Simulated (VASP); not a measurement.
# BiBrO (P4/nmm) in VASP: notebook

Runs on BiBrO. Level: r2SCAN. Tasks: single point.

Everything below comes from runs of VASP 6.6.1. Logs are shortened: lines on timing, memory, paths and dates and some standing lists are left out, and cuts for length are marked.

### 1 The cell of the first run

It takes space group P4/nmm (No. 129, tetragonal). The conventional cell has a = 3.926 Å, b = 3.926 Å, c = 8.544 Å, α = 90.00°, β = 90.00°, γ = 90.00°. Within 3.2 Å of Bi (site symmetry 4mm) lie 4 O at 2.33 Å and 4 Br at 3.20 Å. Br (site symmetry 4mm) has 5 Bi at 3.20 to 4.08 Å and 4 O at 3.44 Å and 8 Br at 3.93 to 4.00 Å within 4.2 Å. O (site symmetry -4m2) has 4 Bi at 2.33 Å and 4 O at 2.78 Å within 3.1 Å.

### 2 Single point, r2SCAN

POSCAR

```
BiBrO
1.0
    3.9257689195      0.0000000000      0.0000000000
    0.0000000000      3.9257689195      0.0000000000
    0.0000000000      0.0000000000      8.5438298173
Bi Br O
2 2 2
Direct
    0.0000000000      0.5000000000      0.1459350274
    0.5000000000      0.0000000000      0.8540649726
    0.0000000000      0.5000000000      0.6687874768
    0.5000000000      0.0000000000      0.3312125232
    0.0000000000      0.0000000000      0.0000000000
    0.5000000000      0.5000000000      0.0000000000
```

INCAR.step1

```
SYSTEM = BiBrO
  PREC = Accurate
  ENCUT = 520
  ISMEAR = -1
  SIGMA = 0.02
  LREAL = .FALSE.
  LASPH = .TRUE.
  NELM = 80
  NBANDS = 37
  GGA = PE
  ALGO = Normal
  EDIFF = 1E-4
  LWAVE = .TRUE.
  LCHARG = .FALSE.
```

INCAR.step2

```
SYSTEM = BiBrO
  PREC = Accurate
  ENCUT = 520
  EDIFF = 1E-6
  ISMEAR = -1
  SIGMA = 0.02
  LREAL = .FALSE.
  LASPH = .TRUE.
  NELM = 80
  ALGO = Normal
  ISIF = 2
  LWAVE = .FALSE.
  LCHARG = .TRUE.
  METAGGA = R2SCAN
  LMIXTAU = .TRUE.
  LELF = .TRUE.
  LVHAR = .TRUE.
  NBANDS = 37
  ISTART = 1
```

KPOINTS

```
regular mesh
0
G
  8 8 4
  0 0 0
```

Potentials or basis: VASP PAW PBE potentials, release 64 (Bi_d, Br, O).

The run is started by

```
> cat potpaw_PBE.64/Bi_d/POTCAR potpaw_PBE.64/Br/POTCAR potpaw_PBE.64/O/POTCAR > POTCAR
> cp INCAR.step1 INCAR
> mpirun -np 1 vasp_std > vasp.out
> cp INCAR.step2 INCAR
> mpirun -np 1 vasp_std > vasp.out
```

OUTCAR:

```text
SYSTEM = BiBrO
   PREC = Accurate
   ENCUT = 520
   EDIFF = 1E-6
   ISMEAR = -1
   LREAL = .FALSE.
   LASPH = .TRUE.
   NELM = 80
   ISIF = 2
   METAGGA = R2SCAN
   ISTART = 1

 ion  position               nearest neighbor table
   1  0.000  0.500  0.146-   5 2.33   6 2.33   5 2.33   6 2.33   4 3.20   4 3.20   4 3.20   4 3.20
                             2 3.73   2 3.73   2 3.73   2 3.73
   2  0.500  0.000  0.854-   5 2.33   6 2.33   6 2.33   5 2.33   3 3.20   3 3.20   3 3.20   3 3.20
                             1 3.73   1 3.73   1 3.73   1 3.73
   3  0.000  0.500  0.669-   2 3.20   2 3.20   2 3.20   2 3.20
   4  0.500  0.000  0.331-   1 3.20   1 3.20   1 3.20   1 3.20
   5  0.000  0.000  0.000-   1 2.33   2 2.33   1 2.33   2 2.33
   6  0.500  0.500  0.000-   1 2.33   2 2.33   2 2.33   1 2.33

  LATTYP: Found a simple tetragonal cell.
 ALAT       =     3.9257689195
 C/A-ratio  =     2.1763455752

  Lattice vectors:

 A1 = (   3.9257689195,   0.0000000000,   0.0000000000)
 A2 = (   0.0000000000,   3.9257689195,   0.0000000000)
 A3 = (   0.0000000000,   0.0000000000,   8.5438298173)

Analysis of symmetry for initial positions (statically):
=====================================================================
 Subroutine PRICEL returns:
 Original cell was already a primitive cell.

 Routine SETGRP: Setting up the symmetry group for a
 simple tetragonal supercell.

 Subroutine GETGRP returns: Found 16 space group operations
 (whereof  8 operations were pure point group operations)
 out of a pool of 16 trial point group operations.

The static configuration has the point symmetry D_2d.
 The point group associated with its full space group is D_4h.

Analysis of symmetry for dynamics (positions and initial velocities):
=====================================================================
 Subroutine PRICEL returns:
 Original cell was already a primitive cell.

 Routine SETGRP: Setting up the symmetry group for a
 simple tetragonal supercell.

 Subroutine GETGRP returns: Found 16 space group operations
 (whereof  8 operations were pure point group operations)
 out of a pool of 16 trial point group operations.

The dynamic configuration has the point symmetry D_2d.
 The point group associated with its full space group is D_4h.

 Subroutine INISYM returns: Found 16 space group operations
 (whereof  8 operations are pure point group operations),
 and found     1 'primitive' translations

----------------------------------------------------------------------------------------
[... 105 lines left out ...]
   IBRION =     -1    ionic relax: 0-MD 1-quasi-New 2-CG
   NFREE  =      0    steps in history (QN), initial steepest desc. (CG)
   ISIF   =      2    stress and relaxation
   ISYM   =      2    0-nonsym 1-usesym 2-fastsym
   POTIM  = 0.5000    time-step for ionic-motion
   TEBEG  =    0.0;   TEEND  =   0.0 temperature during run
   PSTRESS=    0.0 pullay stress
   NELECT =      56.0000    total number of electrons
   NUPDOWN=      -1.0000    fix difference up-down
   EMIN   =  10.00;   EMAX   =-10.00  energy-range for DOS
   EFERMI =   0.00;   METHOD = LEGACY
   ISMEAR =    -1;   SIGMA  =   0.02  broadening in eV -4-tet -1-fermi 0-gaus
   EFERMI_NEDOS =   21; number of points for ismear=-14 and -15
   IALGO  =     38    algorithm
   IMIX   =      4    mixing-type and parameters
     AMIX     =   0.40;   BMIX     =  1.00
     AMIX_MAG =   1.60;   BMIX_MAG =  1.00
  volume/ion in A,a.u.               =      21.95       148.10
  Fermi-wavevector in a.u.,A,eV,Ry     =   1.231129  2.326496 20.622053  1.515678
  Thomas-Fermi vector in A             =   2.365950
   LORBIT       =      0    0 simple, 1 ext, 2 COOP (PROOUT), +10 PAW based schemes
   METAGGA = R2SCAN    functional components
   LHFCALC =     F    Hartree Fock is set to
   AEXX    =    0.0000 exact exchange contribution
   IVDW    =     0    specifies the selected vdW correction
   LEPSILON=     F    determine dielectric tensor
   LRPA    =     F    only Hartree local field effects (RPA)
 non-spin polarized calculation
  energy-cutoff  :      520.00
  volume of cell :      131.67
 maximum number of plane-waves:      3584
 NGX is ok and might be reduce to    30
   NGX = 15   NGY = 15   NGZ = 31

 number of electron      55.9999985 magnetization

 Free energy of the ion-electron system (eV)
  ---------------------------------------------------
  ext. energy  EPLUGINS =         0.00000000
  ---------------------------------------------------
  free energy    TOTEN  =      -162.95575002 eV

  energy without entropy =     -162.95575002  energy(sigma->0) =     -162.95575002

 E-fermi :   3.6277     XC(G=0): -10.2032

 val. band max:        3.2185509128   @ k =   0.3750   0.0000   0.5000
 cond. band min:       5.8478117550   @ k =   0.0000   0.0000   0.5000
 fundamental gap:      2.6292608422
 Fermi energy:         3.6277009204

 k-point     1 :       0.0000    0.0000    0.0000
  band No.  band energies     occupation
      1     -19.6966      2.00000
      2     -19.4624      2.00000
      3     -19.4624      2.00000
      4     -19.4512      2.00000
      5     -19.4509      2.00000
      6     -19.4203      2.00000
[... 949 lines left out ...]
     36      12.6463      0.00000
     37      13.3525      0.00000

 [... further k-points ...]

------------------------ aborting loop because EDIFF is reached ----------------------------------------

  FORCE on cell =-STRESS in cart. coord.  units (eV):
  Direction    XX          YY          ZZ          XY          YZ          ZX
  --------------------------------------------------------------------------------------
  -------------------------------------------------------------------------------------
  Total        0.2154827      0.2154827      0.1756975      0.0000000      0.0000000      0.0000000
  in kB        2.6219291      2.6219291      2.1378350      0.0000000      0.0000000      0.0000000
  external PRESSURE =       2.4605644 kB  Pullay stress =       0.0000000 kB

 VOLUME and BASIS-vectors are now :
 -----------------------------------------------------------------------------
  energy-cutoff  :      520.00
  volume of cell :      131.67
      direct lattice vectors                 reciprocal lattice vectors
     3.925768919  0.000000000  0.000000000     0.254727168  0.000000000  0.000000000
     0.000000000  3.925768919  0.000000000     0.000000000  0.254727168  0.000000000
     0.000000000  0.000000000  8.543829817     0.000000000  0.000000000  0.117043530

 POSITION                                       TOTAL-FORCE (eV/Angst)
 -----------------------------------------------------------------------------------
      0.00000      1.96288      1.24684         0.000000      0.000000      0.105448
      1.96288      0.00000      7.29699        -0.000000      0.000000     -0.105448
      0.00000      1.96288      5.71401         0.000000      0.000000     -0.001613
      1.96288      0.00000      2.82982        -0.000000      0.000000      0.001613
      0.00000      0.00000      0.00000         0.000000     -0.000000      0.000000
      1.96288      1.96288      0.00000        -0.000000      0.000000      0.000000
 -----------------------------------------------------------------------------------
    total drift:                                0.000000      0.000000     -0.000000

  FREE ENERGIE OF THE ION-ELECTRON SYSTEM (eV)
  ---------------------------------------------------
  free  energy   TOTEN  =      -162.9557500151 eV

  energy  without entropy=     -162.9557500150  energy(sigma->0) =     -162.95575002
```

OUTCAR.step1:

```text
SYSTEM = BiBrO
   PREC = Accurate
   ENCUT = 520
   ISMEAR = -1
   LREAL = .FALSE.
   LASPH = .TRUE.
[... 1201 lines left out ...]
      1.96288      0.00000      2.82982         0.000000      0.000000      0.064212
      0.00000      0.00000      0.00000         0.000000     -0.000000      0.000000
      1.96288      1.96288      0.00000         0.000000      0.000000      0.000000
 -----------------------------------------------------------------------------------
    total drift:                                0.000000      0.000000     -0.000000

  FREE ENERGIE OF THE ION-ELECTRON SYSTEM (eV)
  ---------------------------------------------------
  free  energy   TOTEN  =       -27.7575010964 eV

  energy  without entropy=      -27.7575010963  energy(sigma->0) =      -27.75750110
```

OSZICAR.step1:

```text
N       E                     dE             d eps       ncg     rms          rms(c)
DAV:   1     0.631426806804E+03    0.63143E+03   -0.27229E+04  3330   0.165E+03
DAV:   2     0.597599313523E+02   -0.57167E+03   -0.55138E+03  3503   0.448E+02
DAV:   3    -0.277093075389E+02   -0.87469E+02   -0.84762E+02  4008   0.180E+02
DAV:   4    -0.319960284006E+02   -0.42867E+01   -0.42497E+01  3825   0.419E+01
DAV:   5    -0.321393956114E+02   -0.14337E+00   -0.14331E+00  4496   0.807E+00    0.125E+01
DAV:   6    -0.278740303562E+02    0.42654E+01   -0.15015E+01  4970   0.413E+01    0.514E+00
DAV:   7    -0.277541899159E+02    0.11984E+00   -0.34593E+00  3614   0.986E+00    0.301E+00
DAV:   8    -0.277630081064E+02   -0.88182E-02   -0.63560E-01  3960   0.397E+00    0.121E+00
DAV:   9    -0.277562525218E+02    0.67556E-02   -0.53713E-02  4725   0.185E+00    0.463E-01
DAV:  10    -0.277573207527E+02   -0.10682E-02   -0.16292E-02  3985   0.971E-01    0.107E-01
DAV:  11    -0.277574350418E+02   -0.11429E-03   -0.11075E-03  4338   0.214E-01    0.391E-02
DAV:  12    -0.277575010964E+02   -0.66055E-04   -0.26008E-04  3377   0.836E-02
   1 F= -.27757501E+02 E0= -.27757501E+02  d E =-.188127E-10
```

It took 6.6 min on 1 thread of AMD EPYC 9R45 (Zen 5), shared host; peak memory 0.34 GiB.

What came out:

| Property | Result |
| --- | --- |
| Free energy | -162.9558 eV |
| Pressure | 0.2 GPa |
| Largest force | 0.105 eV/Å |
| Band gap on the k mesh | 2.63 eV (least direct gap 2.87 eV) |

Forces on the atoms (eV/Å):
```
Bi   0.000  0.000  0.105
Bi   0.000  0.000 -0.105
Br   0.000  0.000 -0.002
Br   0.000  0.000  0.002
O    0.000  0.000  0.000
O    0.000  0.000  0.000
```

Caveat: the PAW data sets were made with another functional, which shifts forces and pressure a little; spin-orbit coupling is left out, which moves the levels of the heavy elements. r2SCAN opens gaps a little over a GGA but as a rule still falls short of measured ones.

### 3 Single point, r2SCAN

POSCAR

```
BiBrO
1.0
    3.9257689200      0.0000000000      0.0000000000
    0.0000000000      3.9257689200      0.0000000000
    0.0000000000      0.0000000000      8.5438298200
Bi Br O
2 2 2
Direct
    0.0000000000      0.5000000000      0.1459350300
    0.5000000000      0.0000000000      0.8540649700
    0.0000000000      0.5000000000      0.6687874800
    0.5000000000      0.0000000000      0.3312125200
    0.0000000000      0.0000000000      0.0000000000
    0.5000000000      0.5000000000      0.0000000000
```

INCAR.step1

```
SYSTEM = BiBrO
  PREC = Accurate
  ENCUT = 520
  ISMEAR = -1
  SIGMA = 0.02
  LREAL = .False.
  LASPH = .True.
  NELM = 100
  NBANDS = 37
  GGA = PE
  ALGO = Normal
  EDIFF = 1E-4
  LWAVE = .True.
  LCHARG = .False.
```

INCAR.step2

```
SYSTEM = BiBrO
  PREC = Accurate
  ENCUT = 520
  EDIFF = 1E-7
  ISMEAR = -1
  SIGMA = 0.02
  LREAL = .False.
  LASPH = .True.
  NELM = 100
  ALGO = Normal
  ISIF = 2
  LWAVE = .False.
  LCHARG = .True.
  METAGGA = R2SCAN
  LMIXTAU = .True.
  LELF = .True.
  LVHAR = .True.
  NBANDS = 37
  ISTART = 1
```

KPOINTS

```
Automatic mesh
0
Gamma
  8 8 4
  0 0 0
```

Potentials or basis: VASP PAW PBE potentials, release 64 (Bi_d, Br, O).

The run is started by

```
> cat potpaw_PBE.64/Bi_d/POTCAR potpaw_PBE.64/Br/POTCAR potpaw_PBE.64/O/POTCAR > POTCAR
> cp INCAR.step1 INCAR
> mpirun -np 1 vasp_std > vasp.out
> cp INCAR.step2 INCAR
> mpirun -np 1 vasp_std > vasp.out
```

Run time: 7.5 min. Hardware: 1 thread of AMD EPYC 9R45 (Zen 5), shared host; peak memory 0.34 GiB.

The run converged. Its results:

| Item | Value |
| --- | --- |
| Free energy | -162.9558 eV |
| Pressure | 0.2 GPa |
| Largest force | 0.105 eV/Å |
| Band gap on the k mesh | 2.63 eV (least direct gap 2.87 eV) |

Forces on the atoms (eV/Å):
```
Bi   0.000  0.000  0.105
Bi   0.000  0.000 -0.105
Br   0.000  0.000 -0.001
Br   0.000  0.000  0.001
O    0.000  0.000  0.000
O    0.000  0.000  0.000
```

Levels at points of the mesh, in eV from the valence-band top:
| k point | band 26 | band 27 | band 28 | band 29 | band 30 | band 31 |
| --- | --- | --- | --- | --- | --- | --- |
| (0.00, 0.00, 0.00) | -0.80 | -0.80 | -0.64 | 2.74 | 3.51 | 5.41 |
| (0.50, 0.00, 0.00) | -0.46 | -0.14 | -0.14 | 4.85 | 4.85 | 5.42 |
| (0.50, 0.50, 0.00) | -1.06 | -0.76 | -0.76 | 3.89 | 3.89 | 5.60 |
| (0.00, 0.00, 0.50) | -0.53 | -0.53 | -0.24 | 2.63 | 3.03 | 5.29 |
| (0.50, 0.00, 0.50) | -0.46 | -0.13 | -0.13 | 4.73 | 4.73 | 5.44 |
| (0.50, 0.50, 0.50) | -1.06 | -0.92 | -0.92 | 4.33 | 4.33 | 5.74 |

Caveat: the PAW data sets were made with another functional, which shifts forces and pressure a little; spin-orbit coupling is left out, which moves the levels of the heavy elements. A k mesh can miss the band edges.
